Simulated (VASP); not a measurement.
# Li2CoSnS4 (Pc) in VASP: single point with PBEsol

Aim: the single point of Li2CoSnS4 with PBEsol.

Everything below comes from runs of VASP 6.6.1. Logs are shortened: lines on timing, memory, paths and dates and some standing lists are left out, and cuts for length are marked.

### Step 1. The cell of the first run

It takes space group Pc (No. 7, monoclinic). The conventional cell has a = 6.343 Å, b = 6.718 Å, c = 10.162 Å, α = 90.00°, β = 128.61°, γ = 90.00°. Sn (site symmetry 1) has 4 S at 2.37 to 2.39 Å within 3.1 Å. Within 3.1 Å of Co (site symmetry 1) lie 4 S at 2.34 to 2.36 Å. Within 3.1 Å of S (site symmetry 1) lie 1 Co at 2.36 Å and 1 Sn at 2.38 Å and 2 Li at 2.44 to 2.53 Å. S (site symmetry 1) has 1 Co at 2.35 Å and 1 Sn at 2.38 Å and 2 Li at 2.40 to 2.46 Å within 3.1 Å. Within 3.1 Å of S (site symmetry 1) lie 1 Co at 2.34 Å and 2 Li at 2.36 to 2.46 Å and 1 Sn at 2.39 Å. Within 3.1 Å of S (site symmetry 1) lie 2 Li at 2.35 to 2.42 Å and 1 Co at 2.35 Å and 1 Sn at 2.37 Å. Li (site symmetry 1) has 4 S at 2.35 to 2.46 Å within 3.1 Å. Li (site symmetry 1) has 4 S at 2.40 to 2.53 Å within 3.2 Å.

### Step 2. Single point, PBEsol, collinear spin, ferromagnetic start

Contents of INCAR:

```
  PREC = Accurate
  ENCUT = 520
  EDIFF = 1E-7
  ISMEAR = -1
  SIGMA = 0.02
  LREAL = Auto
  LASPH = T
  NELM = 150
  ALGO = Normal
  ISIF = 2
  LWAVE = F
  LCHARG = T
  ISPIN = 2
  MAGMOM = 0 0 2 2 0 0 0 0 0 0 0 0 0 0 0 0
  LORBIT = 11
  LMAXMIX = 4
  GGA = PS
  LVHAR = T
  NBANDS = 71
  KPAR = 4
```

Contents of KPOINTS:

```
regular mesh
0
Gamma
  4 4 4
```

Contents of POSCAR:

```
Li2CoSnS4
1.0
    6.3432000000      0.0000000000      0.0000000000
    0.0000000000      6.7184000000      0.0000000000
   -6.3415369665      0.0000000000      7.9403998258
Sn Co S Li
2 2 8 4
Direct
    0.2512200000      0.8274700000      0.4522100000
    0.2512200000      0.1725300000      0.9522100000
    0.0060000000      0.6727100000      0.7065000000
    0.0060000000      0.3272900000      0.2065000000
    0.1322000000      0.6580000000      0.2082000000
    0.1322000000      0.3420000000      0.7082000000
    0.3679000000      0.1630000000      0.4502000000
    0.3679000000      0.8370000000      0.9502000000
    0.8795000000      0.8170000000      0.4564000000
    0.8795000000      0.1830000000      0.9564000000
    0.6272000000      0.6703000000      0.6985000000
    0.6272000000      0.3297000000      0.1985000000
    0.5150000000      0.3400000000      0.7070000000
    0.5150000000      0.6600000000      0.2070000000
    0.7430000000      0.8374000000      0.9470000000
    0.7430000000      0.1626000000      0.4470000000
```

Potentials or basis: VASP PAW PBE potentials, release 64 (Sn_d, Co, S, Li_sv).

On the command line:

```
> cat potpaw_PBE.64/Sn_d/POTCAR potpaw_PBE.64/Co/POTCAR potpaw_PBE.64/S/POTCAR potpaw_PBE.64/Li_sv/POTCAR > POTCAR
> mpirun -np 4 vasp_std > vasp.out
```

OUTCAR:

```text
PREC = Accurate
   ENCUT = 520
   EDIFF = 1E-7
   ISMEAR = -1
   LREAL = Auto
   LASPH = T
   NELM = 150
   ISIF = 2
   ISPIN = 2
   LORBIT = 11
   GGA = PS

 ion  position               nearest neighbor table
   1  0.251  0.827  0.452-  11 2.37   7 2.38   5 2.38   9 2.39
   2  0.251  0.173  0.952-  12 2.37   8 2.38   6 2.38  10 2.39
   3  0.006  0.673  0.706-   9 2.34   8 2.35  11 2.35   6 2.36
   4  0.006  0.327  0.206-  10 2.34   7 2.35  12 2.35   5 2.36
   5  0.132  0.658  0.208-   4 2.36   1 2.38  14 2.44  15 2.53
   6  0.132  0.342  0.708-   3 2.36   2 2.38  13 2.44  16 2.53
[... 8 lines left out ...]
  15  0.743  0.837  0.947-   8 2.40  11 2.42  10 2.46   5 2.53
  16  0.743  0.163  0.447-   7 2.40  12 2.42   9 2.46   6 2.53

  LATTYP: Found a simple monoclinic cell.
 ALAT       =     6.3432000000
 B/A-ratio  =     1.0591499559
 C/A-ratio  =     1.2517972001
 COS(beta)  =    -0.0002094395

  Lattice vectors:

 A1 = (   6.3432000000,   0.0000000000,   0.0000000000)
 A2 = (   0.0000000000,  -6.7184000000,   0.0000000000)
 A3 = (  -0.0016630335,   0.0000000000,  -7.9403998258)

Analysis of symmetry for initial positions (statically):
=====================================================================
 Subroutine PRICEL returns:
 Original cell was already a primitive cell.

 Routine SETGRP: Setting up the symmetry group for a
 simple monoclinic supercell.

 Subroutine GETGRP returns: Found  2 space group operations
 (whereof  1 operations were pure point group operations)
 out of a pool of  4 trial point group operations.

The static configuration has the point symmetry C_1 .
 The point group associated with its full space group is C_1h.

Analysis of symmetry for dynamics (positions and initial velocities):
=====================================================================
 Subroutine PRICEL returns:
 Original cell was already a primitive cell.

 Routine SETGRP: Setting up the symmetry group for a
 simple monoclinic supercell.

 Subroutine GETGRP returns: Found  2 space group operations
 (whereof  1 operations were pure point group operations)
 out of a pool of  4 trial point group operations.

The dynamic configuration has the point symmetry C_1 .
 The point group associated with its full space group is C_1h.

Analysis of structural, dynamic, and magnetic symmetry:
=====================================================================
 Subroutine PRICEL returns:
 Original cell was already a primitive cell.

 Routine SETGRP: Setting up the symmetry group for a
 simple monoclinic supercell.

 Subroutine GETGRP returns: Found  2 space group operations
 (whereof  1 operations were pure point group operations)
 out of a pool of  4 trial point group operations.

The overall configuration has the point symmetry C_1 .
 The point group associated with its full space group is C_1h.

 Subroutine INISYM returns: Found  2 space group operations
 (whereof  1 operations are pure point group operations),
 and found     1 'primitive' translations

----------------------------------------------------------------------------------------

                                     Primitive cell

  volume of cell :     338.3893

  direct lattice vectors                    reciprocal lattice vectors
     6.343200000  0.000000000  0.000000000     0.157649136  0.000000000  0.125905225
     0.000000000  6.718400000  0.000000000     0.000000000  0.148844963  0.000000000
    -6.341536966  0.000000000  7.940399826     0.000000000  0.000000000  0.125938243

  length of vectors
     6.343200000  6.718400000 10.161940784     0.201755733  0.148844963  0.125938243

  position of ions in fractional coordinates (direct lattice)
     0.251220000  0.827470000  0.452210000
     0.251220000  0.172530000  0.952210000
     0.006000000  0.672710000  0.706500000
     0.006000000  0.327290000  0.206500000
     0.132200000  0.658000000  0.208200000
     0.132200000  0.342000000  0.708200000
[... 8 lines left out ...]
     0.743000000  0.837400000  0.947000000
     0.743000000  0.162600000  0.447000000

[... 71 lines left out ...]
 [... further k-points ...]
   k-points           NKPTS =     30   k-points in BZ     NKDIM =     30   number of bands    NBANDS=     71
   number of dos      NEDOS =    301   number of ions     NIONS =     16
   total plane-waves  NPLWV = 192000
   dimension x,y,z NGX =    48 NGY =   50 NGZ =   80
   dimension x,y,z NGXF=    96 NGYF=  100 NGZF=  160
   ions per type =               2   2   8   4
   NGX,Y,Z   is equivalent  to a cutoff of  12.58, 12.37, 13.09 a.u.
   NGXF,Y,Z  is equivalent  to a cutoff of  25.16, 24.74, 26.18 a.u.
 SYSTEM =  unknown system
   PREC   = accura    normal or accurate (medium, high low for compatibility)
   ISTART =      0    job   : 0-new  1-cont  2-samecut
   ICHARG =      2    charge: 1-file 2-atom 10-const
   ISPIN  =      2    spin polarized calculation?
   LNONCOLLINEAR =      F non collinear calculations
   LSORBIT =      F    spin-orbit coupling
   LASPH  =      T    aspherical Exc in radial PAW
   ENCUT  =  520.0 eV  38.22 Ry    6.18 a.u.  11.79 12.49 18.89*2*pi/ulx,y,z
   NELM   =    150;   NELMIN=  2; NELMDL= -5     # of ELM steps
   EDIFF  = 0.1E-06   stopping-criterion for ELM
   LREAL  =      T    real-space projection
   EDIFFG = 0.1E-05   stopping-criterion for IOM
   NSW    =      0    number of steps for IOM
   IBRION =     -1    ionic relax: 0-MD 1-quasi-New 2-CG
   NFREE  =      0    steps in history (QN), initial steepest desc. (CG)
   ISIF   =      2    stress and relaxation
   ISYM   =      2    0-nonsym 1-usesym 2-fastsym
   POTIM  = 0.5000    time-step for ionic-motion
   TEBEG  =    0.0;   TEEND  =   0.0 temperature during run
   PSTRESS=    0.0 pullay stress
   NELECT =     106.0000    total number of electrons
   NUPDOWN=      -1.0000    fix difference up-down
   EMIN   =  10.00;   EMAX   =-10.00  energy-range for DOS
   EFERMI =   0.00;   METHOD = LEGACY
   ISMEAR =    -1;   SIGMA  =   0.02  broadening in eV -4-tet -1-fermi 0-gaus
   EFERMI_NEDOS =   21; number of points for ismear=-14 and -15
   IALGO  =     38    algorithm
   IMIX   =      4    mixing-type and parameters
     AMIX     =   0.40;   BMIX     =  1.00
     AMIX_MAG =   1.60;   BMIX_MAG =  1.00
  volume/ion in A,a.u.               =      21.15       142.72
  Fermi-wavevector in a.u.,A,eV,Ry     =   1.111829  2.101052 16.819022  1.236163
  Thomas-Fermi vector in A             =   2.248396
   LORBIT       =     11    0 simple, 1 ext, 2 COOP (PROOUT), +10 PAW based schemes
   GGA     = PS    functional components
   LHFCALC =     F    Hartree Fock is set to
   AEXX    =    0.0000 exact exchange contribution
   IVDW    =     0    specifies the selected vdW correction
   LEPSILON=     F    determine dielectric tensor
   LRPA    =     F    only Hartree local field effects (RPA)
 spin polarized calculation
  energy-cutoff  :      520.00
  volume of cell :      338.39
 maximum number of plane-waves:      9152
   NGX = 23   NGY = 25   NGZ = 37

 number of electron     105.9999996 magnetization       6.0000500

 Free energy of the ion-electron system (eV)
  ---------------------------------------------------
  ext. energy  EPLUGINS =         0.00000000
  ---------------------------------------------------
  free energy    TOTEN  =       -77.62642646 eV

  energy without entropy =      -77.62642638  energy(sigma->0) =      -77.62642642

 E-fermi :   3.5264     XC(G=0):  -8.9729

 val. band max:        3.2568675868   @ k =   0.0000   0.5000   0.2500
 cond. band min:       3.7647956378   @ k =   0.5000   0.5000  -0.0000
 fundamental gap:      0.5079280511
 Fermi energy:         3.5264297670

 spin component 1

 k-point     1 :       0.0000    0.0000    0.0000
  band No.  band energies     occupation
      1     -41.0161      1.00000
      2     -41.0161      1.00000
      3     -40.8444      1.00000
      4     -40.8443      1.00000
      5     -18.3082      1.00000
      6     -18.3080      1.00000
[... 1621 lines left out ...]
     64       7.6963      0.00000
     65       8.5044      0.00000

 [... further k-points ...]

 spin component 2

 k-point     1 :       0.0000    0.0000    0.0000
  band No.  band energies     occupation
      1     -41.0118      1.00000
      2     -41.0118      1.00000
      3     -40.8384      1.00000
      4     -40.8384      1.00000
      5     -18.3023      1.00000
      6     -18.3022      1.00000
[... 1621 lines left out ...]
     64       7.8712      0.00000
     65       8.6867      0.00000

 [... further k-points ...]

 [bands above 65 left out]

------------------------ aborting loop because EDIFF is reached ----------------------------------------

  FORCE on cell =-STRESS in cart. coord.  units (eV):
  Direction    XX          YY          ZZ          XY          YZ          ZX
  --------------------------------------------------------------------------------------
  -------------------------------------------------------------------------------------
  Total       -1.8754752     -2.0499840     -2.6543492      0.0000000      0.0000000      0.0205585
  in kB       -8.8798426     -9.7060926    -12.5675900      0.0000000      0.0000000      0.0973387
  external PRESSURE =     -10.3845084 kB  Pullay stress =       0.0000000 kB

 VOLUME and BASIS-vectors are now :
 -----------------------------------------------------------------------------
  energy-cutoff  :      520.00
  volume of cell :      338.39
      direct lattice vectors                 reciprocal lattice vectors
     6.343200000  0.000000000  0.000000000     0.157649136  0.000000000  0.125905225
     0.000000000  6.718400000  0.000000000     0.000000000  0.148844963  0.000000000
    -6.341536966  0.000000000  7.940399826     0.000000000  0.000000000  0.125938243

 POSITION                                       TOTAL-FORCE (eV/Angst)
 -----------------------------------------------------------------------------------
     -1.27417      5.55927      3.59073        -0.044959     -0.054029     -0.108866
     -4.44494      1.15913      7.56093        -0.044959      0.054029     -0.108866
     -4.44224      4.51953      5.60989         0.078307     -0.080700      0.031929
     -1.27147      2.19887      1.63969         0.078307      0.080700      0.031929
     -0.48174      4.42071      1.65319        -0.197658     -0.830153     -0.397315
     -3.65251      2.29769      5.62339        -0.197658      0.830153     -0.397315
[... 8 lines left out ...]
     -1.29244      5.62599      7.51956         0.134946      0.015571      0.133628
      1.87833      1.09241      3.54936         0.134946     -0.015571      0.133628
 -----------------------------------------------------------------------------------
    total drift:                                0.016885      0.000000      0.009301

  FREE ENERGIE OF THE ION-ELECTRON SYSTEM (eV)
  ---------------------------------------------------
  free  energy   TOTEN  =       -77.6264264616 eV

  energy  without entropy=      -77.6264263806  energy(sigma->0) =      -77.62642642

 total charge

# of ion       s       p       d       tot
------------------------------------------
    1        1.072   1.195  10.139  12.407
    2        1.072   1.195  10.139  12.407
    3        0.363   0.363   7.142   7.868
    4        0.363   0.363   7.142   7.868
    5        1.326   2.382   0.000   3.708
    6        1.326   2.382   0.000   3.708
[... 8 lines left out ...]
   15        2.019   0.057   0.000   2.075
   16        2.019   0.057   0.000   2.075
--------------------------------------------------
tot         21.547  22.514  34.562  78.624

 magnetization (x)

# of ion       s       p       d       tot
------------------------------------------
    1       -0.002   0.008   0.010   0.016
    2       -0.002   0.008   0.010   0.016
    3        0.014   0.048   2.226   2.289
    4        0.014   0.048   2.226   2.289
    5        0.005   0.074   0.000   0.079
    6        0.005   0.074   0.000   0.079
[... 8 lines left out ...]
   15        0.001   0.001   0.000   0.002
   16        0.001   0.001   0.000   0.002
--------------------------------------------------
tot          0.067   0.706   4.472   5.246
```

Wall time 44 min (4 MPI ranks of Intel Xeon Platinum 8259CL at 2.50GHz (Skylake/Cascade Lake), shared host); peak memory 1.2 GiB.

What came out:

| Quantity | Value |
| --- | --- |
| Free energy | -77.6264 eV |
| Largest force | 1.011 eV/Å |
| Band gap on the k mesh | 0.51 eV (least direct gap 0.60 eV) |
| Net moment | 6.00 μB per cell |
| Site moments | Sn +0.02; Co +2.29; S +0.08, +0.07 (each value once); Li +0.00 μB |
| Valence electrons inside the program's atomic spheres | Sn 12.41; Co 7.87; S 3.71, 3.72, 3.73 (each value once); Li 2.09, 2.08 (each value once) |

Forces in eV/Å, atoms in the order of the input:
```
Sn  -0.045 -0.054 -0.109
Sn  -0.045  0.054 -0.109
Co   0.078 -0.081  0.032
Co   0.078  0.081  0.032
S   -0.198 -0.830 -0.397
S   -0.198  0.830 -0.397
S   -0.131  0.778 -0.633
S   -0.131 -0.778 -0.633
S   -0.625 -0.198  0.706
S   -0.625  0.198  0.706
S    0.889 -0.044  0.396
S    0.889  0.044  0.396
Li  -0.103 -0.102 -0.128
Li  -0.103  0.102 -0.128
Li   0.135  0.016  0.134
Li   0.135 -0.016  0.134
```

Caveat: the cutoff is under 1.25 times the usual one of these potentials, so pressure, stress and relaxed cells hold a basis-set (Pulay) error; semilocal functionals underestimate gaps, and a narrow one can read as zero; the PAW data sets were made with another functional, which shifts forces and pressure a little; spin-orbit coupling is left out, which moves the levels of the heavy elements.
